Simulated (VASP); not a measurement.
# Zr2CuS4 (Fd-3m) in VASP: electric field gradients with r2SCAN

Aim: the electric field gradients of Zr2CuS4 with r2SCAN.

All numbers are computed with VASP 6.6.1; they aren't measurements. Logs are shortened: lines on timing, memory, paths and dates and some standing lists are left out, and cuts for length are marked.

## Step 1: The cell of the first run

Symmetry: Fd-3m, No. 227, cubic system. The conventional cell has a = 10.401 Å, b = 10.401 Å, c = 10.401 Å, α = 90.00°, β = 90.00°, γ = 90.00°. Within 3.4 Å of Zr (site symmetry -3m) lie 6 S at 2.59 Å. Within 3.0 Å of Cu (site symmetry -43m) lie 4 S at 2.28 Å. Within 3.0 Å of S (site symmetry 3m) lie 1 Cu at 2.28 Å and 3 Zr at 2.59 Å.

## Step 2: Electric field gradients, r2SCAN

POSCAR reads:

```
Zr2CuS4
1.0
    0.0000000000      5.2005668313      5.2005668313
    5.2005668313      0.0000000000      5.2005668313
    5.2005668313      5.2005668313      0.0000000000
Zr Cu S
4 2 8
Direct
    0.1250000000      0.6250000000      0.6250000000
    0.6250000000      0.6250000000      0.6250000000
    0.6250000000      0.1250000000      0.6250000000
    0.6250000000      0.6250000000      0.1250000000
    0.0000000000      0.0000000000      0.0000000000
    0.2500000000      0.2500000000      0.2500000000
    0.8735683400      0.8735683400      0.8735683400
    0.8707050200      0.3764316600      0.3764316600
    0.3764316600      0.3764316600      0.8707050200
    0.3764316600      0.8707050200      0.3764316600
    0.8735683400      0.8735683400      0.3792949800
    0.8735683400      0.3792949800      0.8735683400
    0.3764316600      0.3764316600      0.3764316600
    0.3792949800      0.8735683400      0.8735683400
```

INCAR.step1 reads:

```
SYSTEM = Zr2CuS4
PREC = Accurate ; ENCUT = 520
ISMEAR = -1 ; SIGMA = 0.05
LREAL = .FALSE. ; LASPH = .TRUE.
NELM = 100 ; NBANDS = 72
GGA = PE ; ALGO = Normal
EDIFF = 1E-4 ; LWAVE = .TRUE.
LCHARG = .FALSE.
```

INCAR.step2 reads:

```
SYSTEM = Zr2CuS4
PREC = Accurate ; ENCUT = 520
EDIFF = 1E-8 ; ISMEAR = -1
SIGMA = 0.05 ; LREAL = .FALSE.
LASPH = .TRUE. ; NELM = 100
ALGO = Normal ; ISIF = 2
LWAVE = .FALSE. ; LCHARG = .FALSE.
METAGGA = R2SCAN ; LMIXTAU = .TRUE.
LEFG = .TRUE. ; NBANDS = 72
ISTART = 1
```

KPOINTS reads:

```
regular mesh
0
G
  6 6 6
  0 0 0
```

Potentials or basis: VASP PAW PBE potentials, release 64 (Zr_sv, Cu, S).

Command:

```console
$ cat potpaw_PBE.64/Zr_sv/POTCAR potpaw_PBE.64/Cu/POTCAR potpaw_PBE.64/S/POTCAR > POTCAR
$ cp INCAR.step1 INCAR
$ mpirun -np 1 vasp_std > vasp.out
$ cp INCAR.step2 INCAR
$ mpirun -np 1 vasp_std > vasp.out
```

OUTCAR:

```text
SYSTEM = Zr2CuS4
   PREC = Accurate
   ENCUT = 520
   EDIFF = 1E-8
   ISMEAR = -1
   LREAL = .FALSE.
   LASPH = .TRUE.
   NELM = 100
   ISIF = 2
   METAGGA = R2SCAN
   ISTART = 1

 ion  position               nearest neighbor table
   1  0.125  0.625  0.625-   7 2.59  13 2.59  10 2.59  11 2.59  12 2.59   9 2.59   2 3.68   4 3.68
                             3 3.68   2 3.68   3 3.68   4 3.68
   2  0.625  0.625  0.625-   8 2.59   9 2.59  10 2.59  11 2.59  12 2.59  14 2.59   1 3.68   3 3.68
                             4 3.68   4 3.68   3 3.68   1 3.68
   3  0.625  0.125  0.625-   7 2.59  13 2.59   9 2.59  11 2.59   8 2.59  14 2.59   2 3.68   4 3.68
                             1 3.68   2 3.68   4 3.68   1 3.68
   4  0.625  0.625  0.125-   7 2.59  13 2.59  10 2.59  12 2.59   8 2.59  14 2.59   2 3.68   1 3.68
                             2 3.68   3 3.68   3 3.68   1 3.68
   5  0.000  0.000  0.000-  11 2.28  12 2.28  14 2.28   7 2.28
   6  0.250  0.250  0.250-   8 2.28   9 2.28  10 2.28  13 2.28
   7  0.874  0.874  0.874-   5 2.28   3 2.59   4 2.59   1 2.59
   8  0.871  0.376  0.376-   6 2.28   2 2.59   4 2.59   3 2.59
   9  0.376  0.376  0.871-   6 2.28   2 2.59   3 2.59   1 2.59
  10  0.376  0.871  0.376-   6 2.28   2 2.59   4 2.59   1 2.59
  11  0.874  0.874  0.379-   5 2.28   2 2.59   3 2.59   1 2.59
  12  0.874  0.379  0.874-   5 2.28   2 2.59   4 2.59   1 2.59
  13  0.376  0.376  0.376-   6 2.28   3 2.59   4 2.59   1 2.59
  14  0.379  0.874  0.874-   5 2.28   2 2.59   4 2.59   3 2.59

  LATTYP: Found a face centered cubic cell.
 ALAT       =    10.4011336626

  Lattice vectors:

 A1 = (   0.0000000000,   5.2005668313,   5.2005668313)
 A2 = (   5.2005668313,   0.0000000000,   5.2005668313)
 A3 = (   5.2005668313,   5.2005668313,   0.0000000000)

Analysis of symmetry for initial positions (statically):
=====================================================================
 Subroutine PRICEL returns:
 Original cell was already a primitive cell.

 Routine SETGRP: Setting up the symmetry group for a
 face centered cubic supercell.

 Subroutine GETGRP returns: Found 48 space group operations
 (whereof 24 operations were pure point group operations)
 out of a pool of 48 trial point group operations.

The static configuration has the point symmetry T_d .
 The point group associated with its full space group is O_h .

Analysis of symmetry for dynamics (positions and initial velocities):
=====================================================================
[... 1387 lines left out ...]
      6.50071      6.50071      6.50071         0.000000      0.000000      0.000000
      3.90043      6.50071      3.90043         0.000000      0.000000      0.000000
      3.90043      3.90043      6.50071         0.000000      0.000000      0.000000
      0.00000      0.00000      0.00000         0.000000      0.000000      0.000000
      2.60028      2.60028      2.60028         0.000000      0.000000      0.000000
      9.08610      9.08610      9.08610        -0.011085     -0.011085     -0.011085
      3.91532      6.48582      6.48582         0.011085     -0.011085     -0.011085
      6.48582      6.48582      3.91532        -0.011085     -0.011085      0.011085
      6.48582      3.91532      6.48582        -0.011085      0.011085     -0.011085
      6.51560      6.51560      9.08610         0.011085      0.011085     -0.011085
      6.51560      9.08610      6.51560         0.011085     -0.011085      0.011085
      3.91532      3.91532      3.91532         0.011085      0.011085      0.011085
      9.08610      6.51560      6.51560        -0.011085      0.011085      0.011085
 -----------------------------------------------------------------------------------
    total drift:                                0.000000      0.000000     -0.000000

  FREE ENERGIE OF THE ION-ELECTRON SYSTEM (eV)
  ---------------------------------------------------
  free  energy   TOTEN  =      -198.4496628192 eV

  energy  without entropy=     -198.4036372679  energy(sigma->0) =     -198.42665004

 Electric field gradients (V/A^2)
---------------------------------------------------------------------
 ion       V_xx      V_yy      V_zz      V_xy      V_xz      V_yz
---------------------------------------------------------------------
   1       0.000    -0.000    -0.000   -10.231   -10.231    10.231
   2       0.000    -0.000    -0.000    10.231    10.231    10.231
   3      -0.000     0.000    -0.000   -10.231    10.231   -10.231
   4      -0.000    -0.000     0.000    10.231   -10.231   -10.231
   5      -0.000     0.000    -0.000     0.004     0.004     0.004
   6      -0.000     0.000    -0.000     0.004     0.004     0.004
   7      -0.000     0.000     0.000    13.211    13.211    13.211
   8      -0.000     0.000     0.000   -13.211   -13.211    13.211
   9       0.000     0.000    -0.000    13.211   -13.211   -13.211
  10       0.000    -0.000     0.000   -13.211    13.211   -13.211
  11       0.000     0.000    -0.000    13.211   -13.211   -13.211
  12       0.000    -0.000     0.000   -13.211    13.211   -13.211
  13      -0.000     0.000     0.000    13.211    13.211    13.211
  14      -0.000     0.000     0.000   -13.211   -13.211    13.211
---------------------------------------------------------------------

 Electric field gradients after diagonalization (V/A^2)
 (convention: |V_zz| > |V_xx| > |V_yy|)
----------------------------------------------------------------------
 ion       V_xx      V_yy      V_zz     asymmetry (V_yy - V_xx)/ V_zz
----------------------------------------------------------------------
   1     -10.231   -10.230    20.461       0.000
   2     -10.231   -10.231    20.461       0.000
   3     -10.231   -10.230    20.461       0.000
   4     -10.231   -10.230    20.461       0.000
   5      -0.004    -0.004     0.008       0.000
   6      -0.004    -0.004     0.008       0.000
   7     -13.211   -13.211    26.421       0.000
   8     -13.212   -13.210    26.422       0.000
   9     -13.212   -13.210    26.422       0.000
  10     -13.212   -13.210    26.422       0.000
  11     -13.212   -13.210    26.422       0.000
  12     -13.212   -13.210    26.422       0.000
  13     -13.211   -13.211    26.421       0.000
  14     -13.212   -13.210    26.422       0.000
----------------------------------------------------------------------

           NMR quadrupolar parameters

 Cq : quadrupolar parameter    Cq=e*Q*V_zz/h
 eta: asymmetry parameters     (V_yy - V_xx)/ V_zz
 Q  : nuclear electric quadrupole moment in mb (millibarn)
----------------------------------------------------------------------
 ion       Cq(MHz)       eta       Q (mb)
----------------------------------------------------------------------
   1       0.049       0.000       1.000
   2       0.049       0.000       1.000
   3       0.049       0.000       1.000
   4       0.049       0.000       1.000
   5       0.000       0.000       1.000
   6       0.000       0.000       1.000
   7       0.064       0.000       1.000
   8       0.064       0.000       1.000
   9       0.064       0.000       1.000
  10       0.064       0.000       1.000
  11       0.064       0.000       1.000
  12       0.064       0.000       1.000
  13       0.064       0.000       1.000
  14       0.064       0.000       1.000
----------------------------------------------------------------------
```

OSZICAR.step1:

```text
N       E                     dE             d eps       ncg     rms          rms(c)
DAV:   1     0.150129002879E+04    0.15013E+04   -0.51653E+04  2304   0.169E+03
DAV:   2     0.133748830329E+03   -0.13675E+04   -0.13089E+04  2488   0.480E+02
DAV:   3    -0.823780486501E+02   -0.21613E+03   -0.20956E+03  3496   0.189E+02
DAV:   4    -0.100819003898E+03   -0.18441E+02   -0.18301E+02  4048   0.565E+01
DAV:   5    -0.102277391385E+03   -0.14584E+01   -0.14567E+01  4232   0.104E+01    0.342E+01
DAV:   6    -0.982509495965E+02    0.40264E+01   -0.10926E+02  3304   0.109E+02    0.211E+01
DAV:   7    -0.924827521542E+02    0.57682E+01   -0.36670E+01  3680   0.845E+01    0.133E+01
DAV:   8    -0.933665412735E+02   -0.88379E+00   -0.10079E+01  3320   0.896E+00    0.509E+00
DAV:   9    -0.932964036624E+02    0.70138E-01   -0.15535E+00  3424   0.178E+01    0.206E+00
DAV:  10    -0.932907688432E+02    0.56348E-02   -0.23095E-01  3648   0.678E+00    0.104E+00
DAV:  11    -0.932951720405E+02   -0.44032E-02   -0.33989E-02  3928   0.114E+00    0.466E-01
DAV:  12    -0.932942071350E+02    0.96491E-03   -0.26834E-02  3080   0.286E+00    0.239E-01
DAV:  13    -0.932942088473E+02   -0.17123E-05   -0.94795E-03  2984   0.187E+00    0.157E-01
DAV:  14    -0.932939382926E+02    0.27055E-03   -0.14470E-03  2680   0.757E-01    0.415E-02
DAV:  15    -0.932939635358E+02   -0.25243E-04   -0.24210E-04  1960   0.663E-02
   1 F= -.93293964E+02 E0= -.93269677E+02  d E =-.485723E-01
```

Run time: 56 min. Hardware: 1 thread of Intel Xeon 6975P-C (Granite Rapids), shared host; peak memory 0.62 GiB.

Results:

| Item | Value |
| --- | --- |
| Free energy | -198.4497 eV |
| Pressure | 0.1 GPa |
| Largest force | 0.019 eV/Å |
| Band gap on the k mesh | zero (bands 59 and 60 overlap by 1.03 eV) |
| Largest electric field gradient by atom | Zr +20.5; Cu +0.0; S +26.4 V/Å² |

Forces on the atoms (eV/Å):
```
Zr   0.000  0.000  0.000
Zr   0.000  0.000  0.000
Zr   0.000  0.000  0.000
Zr   0.000  0.000  0.000
Cu   0.000  0.000  0.000
Cu   0.000  0.000  0.000
S   -0.011 -0.011 -0.011
S    0.011 -0.011 -0.011
S   -0.011 -0.011  0.011
S   -0.011  0.011 -0.011
S    0.011  0.011 -0.011
S    0.011 -0.011  0.011
S    0.011  0.011  0.011
S   -0.011  0.011  0.011
```

Levels at points of the mesh, in eV from the Fermi level:
```tsv
k point	band 56	band 57	band 58	band 59	band 60	band 61	band 62	band 63
(0.00, 0.00, 0.00)	-1.26	-1.08	-1.08	-1.08	-0.71	-0.71	0.56	0.56
(0.50, 0.00, 0.00)	-1.80	-1.52	-1.52	0.12	0.12	0.22	0.66	1.24
(0.50, 0.50, 0.00)	-1.93	-1.79	-1.79	-0.22	-0.22	1.13	1.13	1.53
```

Electric field gradients, principal values (V/Å²):
```csv
atom,least,middle,greatest (by size)
1 Zr,-10.230,-10.231,20.461
2 Zr,-10.231,-10.231,20.461
3 Zr,-10.230,-10.231,20.461
4 Zr,-10.230,-10.231,20.461
5 Cu,-0.004,-0.004,0.008
6 Cu,-0.004,-0.004,0.008
7 S,-13.211,-13.211,26.421
8 S,-13.210,-13.212,26.422
9 S,-13.210,-13.212,26.422
10 S,-13.210,-13.212,26.422
11 S,-13.210,-13.212,26.422
12 S,-13.210,-13.212,26.422
13 S,-13.211,-13.211,26.421
14 S,-13.210,-13.212,26.422
```

Caveat: without QUAD_EFG the Cq values of the log hold for a quadrupole moment of 1 mb, not for the nuclei; the PAW data sets were made with another functional, which shifts forces and pressure a little. With open d or f shells a metallic result of r2SCAN can be an artefact of self-interaction; +U or a hybrid may open a gap.
